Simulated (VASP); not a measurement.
# CdPt (P4/mmm) in VASP: further runs, part 2 of 2

VASP 6.6.1.

## (4) Single point, r2SCAN

This run uses another cell than the first one, of 16.28 Å³/atom.

POSCAR

```
CdPt
1.0
    2.9348452736      0.0000000000      0.0000000000
    0.0000000000      2.9348452736      0.0000000000
    0.0000000000      0.0000000000      3.7808530653
Cd Pt
1 1
Direct
    0.0000000000      0.0000000000      0.0000000000
    0.5000000000      0.5000000000      0.5000000000
```

INCAR.step1

```
SYSTEM = CdPt
PREC     = Accurate       ! precision mode
ENCUT    = 520            ! plane-wave cutoff, eV
ISMEAR   = 1              ! smearing method
SIGMA    = 0.1            ! smearing width, eV
LREAL    = .FALSE.        ! projectors in reciprocal space
LASPH    = .TRUE.         ! aspherical terms in the spheres
NELM     = 60             ! most SCF steps
NBANDS   = 18             ! bands
GGA      = PE             ! functional
ALGO     = Normal         ! electronic algorithm
EDIFF    = 1E-4           ! SCF threshold, eV
LWAVE    = .TRUE.         ! write WAVECAR
LCHARG   = .FALSE.        ! write CHGCAR
```

INCAR.step2

```
SYSTEM = CdPt
PREC     = Accurate       ! precision mode
ENCUT    = 520            ! plane-wave cutoff, eV
EDIFF    = 1E-6           ! SCF threshold, eV
ISMEAR   = 1              ! smearing method
SIGMA    = 0.1            ! smearing width, eV
LREAL    = .FALSE.        ! projectors in reciprocal space
LASPH    = .TRUE.         ! aspherical terms in the spheres
NELM     = 60             ! most SCF steps
ALGO     = Normal         ! electronic algorithm
ISIF     = 2              ! what is computed and relaxed
LWAVE    = .FALSE.        ! write WAVECAR
LCHARG   = .FALSE.        ! write CHGCAR
METAGGA  = R2SCAN         ! meta-GGA
LMIXTAU  = .TRUE.       
NBANDS   = 18             ! bands
ISTART   = 1
```

KPOINTS

```
Automatic mesh
0
G
  8 8 6
  0 0 0
```

Potentials or basis: VASP PAW PBE potentials, release 64 (Cd, Pt).

On the command line:

```sh
> cat potpaw_PBE.64/Cd/POTCAR potpaw_PBE.64/Pt/POTCAR > POTCAR
> cp INCAR.step1 INCAR
> mpirun -np 1 vasp_std > vasp.out
> cp INCAR.step2 INCAR
> mpirun -np 1 vasp_std > vasp.out
```

OUTCAR:

```text
SYSTEM = CdPt
   PREC = Accurate
   ENCUT = 520
   EDIFF = 1E-6
   ISMEAR = 1
   LREAL = .FALSE.
   LASPH = .TRUE.
   NELM = 60
   ISIF = 2
   METAGGA = R2SCAN
   ISTART = 1

 ion  position               nearest neighbor table
   1  0.000  0.000  0.000-   2 2.81   2 2.81   2 2.81   2 2.81   2 2.81   2 2.81   2 2.81   2 2.81

   2  0.500  0.500  0.500-   1 2.81   1 2.81   1 2.81   1 2.81   1 2.81   1 2.81   1 2.81   1 2.81

  LATTYP: Found a simple tetragonal cell.
 ALAT       =     2.9348452736
 C/A-ratio  =     1.2882631665

  Lattice vectors:

 A1 = (   2.9348452736,   0.0000000000,   0.0000000000)
 A2 = (   0.0000000000,   2.9348452736,   0.0000000000)
 A3 = (   0.0000000000,   0.0000000000,   3.7808530653)

Analysis of symmetry for initial positions (statically):
=====================================================================
 Subroutine PRICEL returns:
 Original cell was already a primitive cell.

 Routine SETGRP: Setting up the symmetry group for a
 simple tetragonal supercell.

 Subroutine GETGRP returns: Found 16 space group operations
 (whereof 16 operations were pure point group operations)
 out of a pool of 16 trial point group operations.

The static configuration has the point symmetry D_4h.

Analysis of symmetry for dynamics (positions and initial velocities):
=====================================================================
 Subroutine PRICEL returns:
 Original cell was already a primitive cell.

 Routine SETGRP: Setting up the symmetry group for a
 simple tetragonal supercell.

 Subroutine GETGRP returns: Found 16 space group operations
 (whereof 16 operations were pure point group operations)
 out of a pool of 16 trial point group operations.

The dynamic configuration has the point symmetry D_4h.

 Subroutine INISYM returns: Found 16 space group operations
 (whereof 16 operations are pure point group operations),
 and found     1 'primitive' translations

----------------------------------------------------------------------------------------
[... 113 lines left out ...]
     AMIX_MAG =   1.60;   BMIX_MAG =  1.00
  volume/ion in A,a.u.               =      16.28       109.88
  Fermi-wavevector in a.u.,A,eV,Ry     =   1.436467  2.714529 28.074771  2.063437
  Thomas-Fermi vector in A             =   2.555652
   LORBIT       =      0    0 simple, 1 ext, 2 COOP (PROOUT), +10 PAW based schemes
   METAGGA = R2SCAN    functional components
   LHFCALC =     F    Hartree Fock is set to
   AEXX    =    0.0000 exact exchange contribution
   IVDW    =     0    specifies the selected vdW correction
   LEPSILON=     F    determine dielectric tensor
   LRPA    =     F    only Hartree local field effects (RPA)
 non-spin polarized calculation
 Methfessel and Paxton  Order N= 1 SIGMA  =   0.10
  energy-cutoff  :      520.00
  volume of cell :       32.57
 maximum number of plane-waves:       902
 NGX is ok and might be reduce to    24
   NGX = 11   NGY = 11   NGZ = 15

 number of electron      21.9999993 magnetization

 Free energy of the ion-electron system (eV)
  ---------------------------------------------------
  ext. energy  EPLUGINS =         0.00000000
  ---------------------------------------------------
  free energy    TOTEN  =       -72.31566970 eV

  energy without entropy =      -72.31461652  energy(sigma->0) =      -72.31531864

 E-fermi :   7.0465     XC(G=0): -13.7718

 val. band max:        6.9970515099   @ k =   0.2500   0.0000   0.3333
 cond. band min:       7.0735393045   @ k =   0.5000   0.5000   0.0000
 fundamental gap:      0.0764877946
 Fermi energy:         7.0465209603

 k-point     1 :       0.0000    0.0000    0.0000
  band No.  band energies     occupation
      1      -3.1671      2.00000
      2      -3.0764      2.00000
      3      -2.8045      2.00000
      4      -1.8127      2.00000
      5      -1.8127      2.00000
      6      -1.4623      2.00000
[... 481 lines left out ...]
      5      -1.7200      2.00000
      6       1.7465      2.00000
[... 10 lines left out ...]
     17      21.3293      0.00000
     18      22.3454      0.00000

 [... further k-points ...]

------------------------ aborting loop because EDIFF is reached ----------------------------------------

  FORCE on cell =-STRESS in cart. coord.  units (eV):
  Direction    XX          YY          ZZ          XY          YZ          ZX
  --------------------------------------------------------------------------------------
  -------------------------------------------------------------------------------------
  Total        1.7847353      1.7847353      2.1193872      0.0000000      0.0000000      0.0000000
  in kB       87.8059967     87.8059967    104.2703135      0.0000000      0.0000000      0.0000000
  external PRESSURE =      93.2941023 kB  Pullay stress =       0.0000000 kB

 VOLUME and BASIS-vectors are now :
 -----------------------------------------------------------------------------
  energy-cutoff  :      520.00
  volume of cell :       32.57
      direct lattice vectors                 reciprocal lattice vectors
     2.934845274  0.000000000  0.000000000     0.340733465  0.000000000  0.000000000
     0.000000000  2.934845274  0.000000000     0.000000000  0.340733465  0.000000000
     0.000000000  0.000000000  3.780853065     0.000000000  0.000000000  0.264490575

 POSITION                                       TOTAL-FORCE (eV/Angst)
 -----------------------------------------------------------------------------------
      0.00000      0.00000      0.00000         0.000000      0.000000      0.000000
      1.46742      1.46742      1.89043         0.000000      0.000000      0.000000
 -----------------------------------------------------------------------------------
    total drift:                                0.000000      0.000000     -0.000000

  FREE ENERGIE OF THE ION-ELECTRON SYSTEM (eV)
  ---------------------------------------------------
  free  energy   TOTEN  =       -72.3156697036 eV

  energy  without entropy=      -72.3146165224  energy(sigma->0) =      -72.31531864
```

OUTCAR.step1:

```text
SYSTEM = CdPt
   PREC = Accurate
   ENCUT = 520
   ISMEAR = 1
   LREAL = .FALSE.
   LASPH = .TRUE.
[... 728 lines left out ...]
      0.00000      0.00000      0.00000         0.000000      0.000000      0.000000
      1.46742      1.46742      1.89043         0.000000      0.000000      0.000000
 -----------------------------------------------------------------------------------
    total drift:                                0.000000      0.000000     -0.000000

  FREE ENERGIE OF THE ION-ELECTRON SYSTEM (eV)
  ---------------------------------------------------
  free  energy   TOTEN  =        -7.3538446098 eV

  energy  without entropy=       -7.3533154875  energy(sigma->0) =       -7.35366824
```

OSZICAR.step1:

```text
N       E                     dE             d eps       ncg     rms          rms(c)
DAV:   1     0.142241246739E+03    0.14224E+03   -0.12159E+04  2264   0.123E+03
DAV:   2    -0.444148425303E+01   -0.14668E+03   -0.14023E+03  2274   0.302E+02
DAV:   3    -0.763125775839E+01   -0.31898E+01   -0.31761E+01  2492   0.496E+01
DAV:   4    -0.764265476233E+01   -0.11397E-01   -0.11396E-01  2418   0.272E+00
DAV:   5    -0.764275150388E+01   -0.96742E-04   -0.96740E-04  2320   0.276E-01    0.115E+01
DAV:   6    -0.739857509999E+01    0.24418E+00   -0.39372E-01  2390   0.795E+00    0.717E+00
DAV:   7    -0.735626637464E+01    0.42309E-01   -0.87791E-02  2374   0.377E+00    0.242E+00
DAV:   8    -0.735435229257E+01    0.19141E-02   -0.22432E-02  2316   0.203E+00    0.471E-01
DAV:   9    -0.735383210902E+01    0.52018E-03   -0.15672E-03  2260   0.298E-01    0.118E-01
DAV:  10    -0.735384460978E+01   -0.12501E-04   -0.12117E-04  1780   0.862E-02
   1 F= -.73538446E+01 E0= -.73536682E+01  d E =-.529122E-03
```

It took 86 s on 1 thread of Oxide Virtual Turin-like, shared host; peak memory 0.14 GiB.

Results:

```yaml
Free_energy: -72.3157 eV
Pressure: 9.3 GPa
Band_gap_on_the_k_mesh: zero (bands 11 and 12 overlap by 6.18 eV)
```

Stress tensor (GPa, compression positive):
```
 8.78  0.00  0.00
 0.00  8.78  0.00
 0.00  0.00 10.43
```

Levels at points of the mesh, in eV from the Fermi level:
```csv
k point,band 8,band 9,band 10,band 11,band 12,band 13,band 14,band 15
"(0.00, 0.00, 0.00)",-3.86,-1.59,-1.59,-1.10,1.88,8.24,9.25,9.25
"(0.50, 0.00, 0.00)",-4.19,-3.42,-2.63,-1.84,1.00,9.53,9.54,11.02
"(0.50, 0.50, 0.00)",-2.43,-2.27,0.03,0.03,0.04,5.16,6.65,10.22
"(0.00, 0.00, 0.50)",-4.80,-2.55,-2.40,-2.40,-1.19,14.32,14.51,14.51
"(0.50, 0.00, 0.50)",-2.09,-1.77,-1.59,-1.50,-1.11,2.88,4.39,14.73
"(0.50, 0.50, 0.50)",-4.79,-1.81,0.05,4.51,5.41,5.41,5.93,6.37
```

Caveat: the cell stands under pressure; the PAW data sets were made with another functional, which shifts forces and pressure a little; spin-orbit coupling is left out, which moves the levels of the heavy elements.

## (5) Single point, r2SCAN

This run uses another cell than the first one, of 16.71 Å³/atom.

POSCAR

```
CdPt
1.0
    2.9603669483      0.0000000000      0.0000000000
    0.0000000000      2.9603669483      0.0000000000
    0.0000000000      0.0000000000      3.8137316988
Cd Pt
1 1
Direct
    0.0000000000      0.0000000000      0.0000000000
    0.5000000000      0.5000000000      0.5000000000
```

INCAR.step1

```
SYSTEM = CdPt
PREC = Accurate
ENCUT = 520
ISMEAR = 1
SIGMA = 0.1
LREAL = .False.
LASPH = .True.
NELM = 80
NBANDS = 18
GGA = PE
ALGO = Normal
EDIFF = 1E-4
LWAVE = .True.
LCHARG = .False.
```

INCAR.step2

```
SYSTEM = CdPt
PREC = Accurate
ENCUT = 520
EDIFF = 1E-6
ISMEAR = 1
SIGMA = 0.1
LREAL = .False.
LASPH = .True.
NELM = 80
ALGO = Normal
ISIF = 2
LWAVE = .False.
LCHARG = .False.
METAGGA = R2SCAN
LMIXTAU = .True.
NBANDS = 18
ISTART = 1
```

KPOINTS

```
Automatic mesh
0
Gamma
  8 8 6
  0 0 0
```

On the command line:

```sh
> cat potpaw_PBE.64/Cd/POTCAR potpaw_PBE.64/Pt/POTCAR > POTCAR
> cp INCAR.step1 INCAR
> mpirun -np 1 vasp_std > vasp.out
> cp INCAR.step2 INCAR
> mpirun -np 1 vasp_std > vasp.out
```

Run time: 63 s. Hardware: 1 thread of Oxide Virtual Turin-like, shared host; peak memory 0.15 GiB.

Results (log left out):

```
Free energy            : -72.3520 eV
Pressure               : 4.4 GPa
Band gap on the k mesh : zero (bands 11 and 12 overlap by 6.01 eV)
```

Stress tensor (GPa, compression positive):
```
3.89 0.00 0.00
0.00 3.89 0.00
0.00 0.00 5.30
```

Levels at points of the mesh, in eV from the Fermi level:
```
           k point  band 8  band 9  band 10  band 11  band 12  band 13  band 14  band 15
(0.00, 0.00, 0.00)   -3.74   -1.55    -1.55    -1.06     1.92     7.98     9.15     9.15
(0.50, 0.00, 0.00)   -4.02   -3.36    -2.53    -1.78     0.96     9.37     9.40    10.79
(0.50, 0.50, 0.00)   -2.39   -2.22     0.03     0.10     0.10     4.98     6.41    10.11
(0.00, 0.00, 0.50)   -4.60   -2.45    -2.31    -2.31    -1.15    14.17    14.30    14.30
(0.50, 0.00, 0.50)   -2.02   -1.65    -1.55    -1.47    -1.00     2.75     4.22    14.69
(0.50, 0.50, 0.50)   -4.61   -1.75     0.04     4.38     5.34     5.34     5.74     6.28
```

Caveat: the cell stands under pressure; the PAW data sets were made with another functional, which shifts forces and pressure a little; spin-orbit coupling is left out, which moves the levels of the heavy elements.

## (6) Overview

```tsv
cell	gap on the mesh (eV)	pressure (GPa)
a = 2.882, b = 2.882, c = 3.713 Å, 2 atoms	none	22.2
a = 2.909, b = 2.909, c = 3.747 Å, 2 atoms	none	15.2
a = 2.935, b = 2.935, c = 3.781 Å, 2 atoms	none	9.3
a = 2.960, b = 2.960, c = 3.814 Å, 2 atoms	none	4.4
```

Alike in all rows: task single point; level r2SCAN; potentials or basis VASP PAW PBE potentials, release 64 (Cd, Pt); no spin polarisation; k mesh 8 × 8 × 6; cutoff (eV) 520; smearing methfessel-paxton 0.1 eV.

Caveats: the cell stands under pressure; the PAW data sets were made with another functional, which shifts forces and pressure a little; spin-orbit coupling is left out, which moves the levels of the heavy elements.

Absolute energies hang on the potentials; compare differences alone.

The gap in the log of VASP goes by the Fermi energy; the results here count the filled bands.